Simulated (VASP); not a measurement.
# AlInSbAs (Pmm2) in VASP: relaxation of cell and atoms with PBE

Aim: the relaxation of cell and atoms of AlInSbAs with PBE.

Everything below comes from runs of VASP 6.6.1. Logs are shortened: lines on timing, memory, paths and dates and some standing lists are left out, and cuts for length are marked.

## 1. The cell of the first run

The structure is orthorhombic, space group Pmm2 (No. 25). The conventional cell has a = 4.371 Å, b = 4.371 Å, c = 6.196 Å, α = 90.00°, β = 90.00°, γ = 90.00°. Around Al (site symmetry mm2) lie 2 As at 2.61 Å and 2 Sb at 2.61 Å. In (site symmetry mm2) has 2 Sb at 2.75 Å and 2 As at 2.75 Å as nearest neighbours. As (site symmetry mm2) is surrounded by 2 Al at 2.61 Å and 2 In at 2.75 Å. Sb (site symmetry mm2) is surrounded by 2 Al at 2.61 Å and 2 In at 2.75 Å.

The cell comes from a database or a generator and needn't be the stable form of this composition.

## 2. Relaxation of cell and atoms, PBE (2 of 4 Sb sites taken by As, cell and atoms relaxed)

File INCAR:

```
ALGO = Normal ; EDIFF = 1E-6
EDIFFG = -0.015 ; ENCUT = 600
GGA = PE ; IBRION = 2
ISIF = 3 ; ISMEAR = 0
LASPH = T ; LCHARG = F
LREAL = F ; LWAVE = F
NELM = 100 ; NSW = 80
PREC = Accurate ; SIGMA = 0.01
```

File KPOINTS:

```
k-points
0
Gamma
  6 6 6
```

File POSCAR:

```
AlInSbAs
1.0
    4.3707363932     -4.3707363932      0.0000000000
    4.3707363932      4.3707363932      0.0000000000
    0.0000000000      0.0000000000      6.1958054210
Al In As Sb
2 2 2 2
Direct
    0.0000000000      0.0000000000      0.0000000000
    0.5000000000      0.5000000000      0.0000000000
    0.0000000000      0.5000000000      0.5000000000
    0.5000000000      0.0000000000      0.5000000000
    0.2500000000      0.7500000000      0.2303043350
    0.7500000000      0.2500000000      0.2303043350
    0.2500000000      0.2500000000      0.7696956650
    0.7500000000      0.7500000000      0.7696956650
```

Potentials or basis: VASP PAW PBE potentials, release 64 (Al, In_d, As, Sb).

The run is started by

```console
$ cat potpaw_PBE.64/Al/POTCAR potpaw_PBE.64/In_d/POTCAR potpaw_PBE.64/As/POTCAR potpaw_PBE.64/Sb/POTCAR > POTCAR
$ mpirun -np 1 vasp_std > vasp.out
```

OUTCAR:

```text
EDIFF = 1E-6
   EDIFFG = -0.015
   ENCUT = 600
   GGA = PE
   IBRION = 2
   ISIF = 3
   ISMEAR = 0
   LASPH = T
   LREAL = F
   NELM = 100
   NSW = 80
   PREC = Accurate

 ion  position               nearest neighbor table
   1  0.000  0.000  0.000-   5 2.61   6 2.61   7 2.61   8 2.61
   2  0.500  0.500  0.000-   5 2.61   6 2.61   7 2.61   8 2.61
   3  0.000  0.500  0.500-   5 2.75   6 2.75   7 2.75   8 2.75
   4  0.500  0.000  0.500-   5 2.75   6 2.75   7 2.75   8 2.75
   5  0.250  0.750  0.230-   1 2.61   2 2.61   3 2.75   4 2.75
   6  0.750  0.250  0.230-   1 2.61   2 2.61   3 2.75   4 2.75
   7  0.250  0.250  0.770-   1 2.61   2 2.61   3 2.75   4 2.75
   8  0.750  0.750  0.770-   1 2.61   2 2.61   3 2.75   4 2.75
[... 7 lines left out ...]
 A1 = (   4.3707363932,  -4.3707363932,   0.0000000000)
 A2 = (   4.3707363932,   4.3707363932,   0.0000000000)
 A3 = (   0.0000000000,   0.0000000000,   6.1958054210)

Analysis of symmetry for initial positions (statically):
=====================================================================
 Subroutine PRICEL returns following result:

  LATTYP: Found a simple tetragonal cell.
 ALAT       =     4.3707363932
 C/A-ratio  =     1.4175655687

  Lattice vectors:

 A1 = (   0.0000000000,  -4.3707363932,   0.0000000000)
 A2 = (   4.3707363932,   0.0000000000,   0.0000000000)
 A3 = (   0.0000000000,   0.0000000000,   6.1958054210)

   2 primitive cells build up your supercell.

 Routine SETGRP: Setting up the symmetry group for a
 simple tetragonal supercell.

 Subroutine GETGRP returns: Found  4 space group operations
 (whereof  4 operations were pure point group operations)
 out of a pool of 16 trial point group operations.

The static configuration has the point symmetry C_2v.

Analysis of symmetry for dynamics (positions and initial velocities):
=====================================================================
 Subroutine PRICEL returns following result:

  LATTYP: Found a simple tetragonal cell.
 ALAT       =     4.3707363932
 C/A-ratio  =     1.4175655687

  Lattice vectors:

 A1 = (   0.0000000000,  -4.3707363932,   0.0000000000)
 A2 = (   4.3707363932,   0.0000000000,   0.0000000000)
 A3 = (   0.0000000000,   0.0000000000,   6.1958054210)

   2 primitive cells build up your supercell.

 Routine SETGRP: Setting up the symmetry group for a
 simple tetragonal supercell.

 Subroutine GETGRP returns: Found  4 space group operations
 (whereof  4 operations were pure point group operations)
 out of a pool of 16 trial point group operations.

The dynamic configuration has the point symmetry C_2v.

 Subroutine INISYM returns: Found  4 space group operations
[... 114 lines left out ...]
   EMIN   =  10.00;   EMAX   =-10.00  energy-range for DOS
   EFERMI =   0.00;   METHOD = LEGACY
   ISMEAR =     0;   SIGMA  =   0.01  broadening in eV -4-tet -1-fermi 0-gaus
   EFERMI_NEDOS =   21; number of points for ismear=-14 and -15
   IALGO  =     38    algorithm
   IMIX   =      4    mixing-type and parameters
     AMIX     =   0.40;   BMIX     =  1.00
     AMIX_MAG =   1.60;   BMIX_MAG =  1.00
  volume/ion in A,a.u.               =      29.59       199.68
  Fermi-wavevector in a.u.,A,eV,Ry     =   0.987788  1.866648 13.275538  0.975725
  Thomas-Fermi vector in A             =   2.119267
   LORBIT       =      0    0 simple, 1 ext, 2 COOP (PROOUT), +10 PAW based schemes
   GGA     = PE    functional components
   LHFCALC =     F    Hartree Fock is set to
   AEXX    =    0.0000 exact exchange contribution
   IVDW    =     0    specifies the selected vdW correction
   LEPSILON=     F    determine dielectric tensor
   LRPA    =     F    only Hartree local field effects (RPA)
 conjugate gradient relaxation of ions
 non-spin polarized calculation
 Gauss-broadening in eV      SIGMA  =   0.01
  energy-cutoff  :      600.00
  volume of cell :      236.72
 maximum number of plane-waves:      7941
 NGX is ok and might be reduce to    50
   NGX = 25   NGY = 25   NGZ = 25

--------------------------------------- Ionic step        1  -------------------------------------------

 number of electron      52.0000004 magnetization

 Free energy of the ion-electron system (eV)
  ---------------------------------------------------
  ext. energy  EPLUGINS =         0.00000000
  ---------------------------------------------------
  free energy    TOTEN  =       -31.70015958 eV

  energy without entropy =      -31.70015958  energy(sigma->0) =      -31.70015958

------------------------ aborting loop because EDIFF is reached ----------------------------------------

  FORCE on cell =-STRESS in cart. coord.  units (eV):
  Direction    XX          YY          ZZ          XY          YZ          ZX
  --------------------------------------------------------------------------------------
  -------------------------------------------------------------------------------------
  Total        1.4818715      0.4571812      0.7187136      0.0000000      0.0000000      0.0000000
  in kB       10.0296118      3.0942970      4.8644019      0.0000000      0.0000000      0.0000000
  external PRESSURE =       5.9961035 kB  Pullay stress =       0.0000000 kB
[... 239 lines left out ...]
--------------------------------------- Ionic step        7  -------------------------------------------

 number of electron      52.0000006 magnetization

 Free energy of the ion-electron system (eV)
  ---------------------------------------------------
  ext. energy  EPLUGINS =         0.00000000
  ---------------------------------------------------
  free energy    TOTEN  =       -31.95816963 eV

  energy without entropy =      -31.95816961  energy(sigma->0) =      -31.95816962

 E-fermi :   4.4206     XC(G=0):  -8.6723

 val. band max:        4.3922581559   @ k =   0.0000   0.0000   0.0000
 cond. band min:       4.4489085985   @ k =   0.0000   0.0000   0.0000
 fundamental gap:      0.0566504425
 Fermi energy:         4.4205832889

 k-point     1 :       0.0000    0.0000    0.0000
  band No.  band energies     occupation
      1     -10.1423      2.00000
      2     -10.1221      2.00000
      3     -10.1138      2.00000
      4     -10.0631      2.00000
      5     -10.0499      2.00000
      6     -10.0303      2.00000
[... 805 lines left out ...]
     30       6.6736      0.00000
     31       7.5781      0.00000

 [... further k-points ...]

------------------------ aborting loop because EDIFF is reached ----------------------------------------

  FORCE on cell =-STRESS in cart. coord.  units (eV):
  Direction    XX          YY          ZZ          XY          YZ          ZX
  --------------------------------------------------------------------------------------
  -------------------------------------------------------------------------------------
  Total        0.0208869     -0.1059838      0.0460791      0.0000000      0.0000000      0.0000000
  in kB        0.1409981     -0.7154478      0.3110589      0.0000000      0.0000000      0.0000000
  external PRESSURE =      -0.0877970 kB  Pullay stress =       0.0000000 kB
[... 23 lines left out ...]
  FREE ENERGIE OF THE ION-ELECTRON SYSTEM (eV)
  ---------------------------------------------------
  free  energy   TOTEN  =       -31.9581696318 eV

  energy  without entropy=      -31.9581696147  energy(sigma->0) =      -31.95816962

 reached required accuracy - stopping structural energy minimisation
```

It took 18 min on 1 thread of AMD EPYC 9R45 (Zen 5), shared host; peak memory 0.69 GiB.

What came out:

* Free energy: -31.9582 eV
* Relaxed volume: 29.67 Å³/atom
* Relaxed cell: a = 6.187 Å, b = 6.187 Å, c = 6.200 Å, α = 90.00°, β = 90.00°, γ = 89.49°
* Space group after relaxing (to 0.05 Å): Pmm2 (No. 25)
* Energy gained by relaxing: 32.3 meV/atom
* Ionic steps: 7
* Pressure after relaxing: 0.0 GPa
* Largest force after relaxing: 0.013 eV/Å
* Band gap on the k mesh: 0.06 eV

Forces in eV/Å, atoms in the order of the input:
```
Al   0.000  0.000 -0.008
Al   0.000  0.000 -0.008
In   0.000  0.000 -0.012
In   0.000  0.000 -0.012
As   0.000  0.000  0.007
As   0.000  0.000  0.007
Sb   0.000  0.000  0.013
Sb   0.000  0.000  0.013
```

Step by step:
```tsv
step	energy change (eV)	largest force (eV/Å)	pressure (GPa)	volume (Å³)
1	0.0000	1.2088	0.60	236.72
2	-0.1949	0.5684	-0.49	240.53
3	-0.2314	0.2205	-1.06	243.06
4	-0.2564	0.0420	0.28	235.90
5	-0.2578	0.0312	0.03	237.17
6	-0.2578	0.0327	0.00	237.28
7	-0.2580	0.0129	-0.01	237.34
```

Final structure:
```
CELL_PARAMETERS angstrom
4.39460 -4.35530 0.00000
4.39460 4.35530 0.00000
0.00000 0.00000 6.20020
ATOMIC_POSITIONS crystal
Al 0.00000 0.00000 0.01739
Al 0.50000 0.50000 0.01739
In 0.00000 0.50000 0.48221
In 0.50000 0.00000 0.48221
As 0.25000 0.75000 0.23060
As 0.75000 0.25000 0.23060
Sb 0.25000 0.25000 0.76980
Sb 0.75000 0.75000 0.76980
```

Levels at points of the mesh, in eV from the valence-band top:
| k point | band 22 | band 23 | band 24 | band 25 | band 26 | band 27 | band 28 | band 29 | band 30 | band 31 |
| --- | --- | --- | --- | --- | --- | --- | --- | --- | --- | --- |
| (0.00, 0.00, 0.00) | -2.15 | -2.14 | -0.47 | -0.19 | 0.00 | 0.06 | 0.99 | 1.08 | 1.40 | 1.47 |
| (0.50, 0.00, 0.00) | -2.80 | -1.51 | -1.51 | -1.40 | -1.40 | 1.79 | 1.79 | 2.37 | 2.37 | 3.70 |
| (0.50, 0.50, 0.00) | -2.69 | -1.89 | -1.31 | -1.05 | -0.44 | 1.63 | 2.15 | 2.34 | 3.08 | 4.21 |
| (0.00, 0.00, 0.50) | -2.80 | -2.20 | -1.78 | -1.31 | -0.83 | 1.43 | 1.84 | 2.53 | 3.21 | 3.64 |
| (0.50, 0.00, 0.50) | -2.70 | -1.32 | -1.32 | -0.93 | -0.93 | 1.98 | 1.98 | 2.52 | 2.52 | 4.01 |
| (0.50, 0.50, 0.50) | -1.13 | -1.05 | -1.02 | -1.01 | -0.30 | 0.24 | 0.61 | 1.05 | 1.35 | 3.50 |

Caveat: spin-orbit coupling is left out, which moves the levels of the heavy elements.
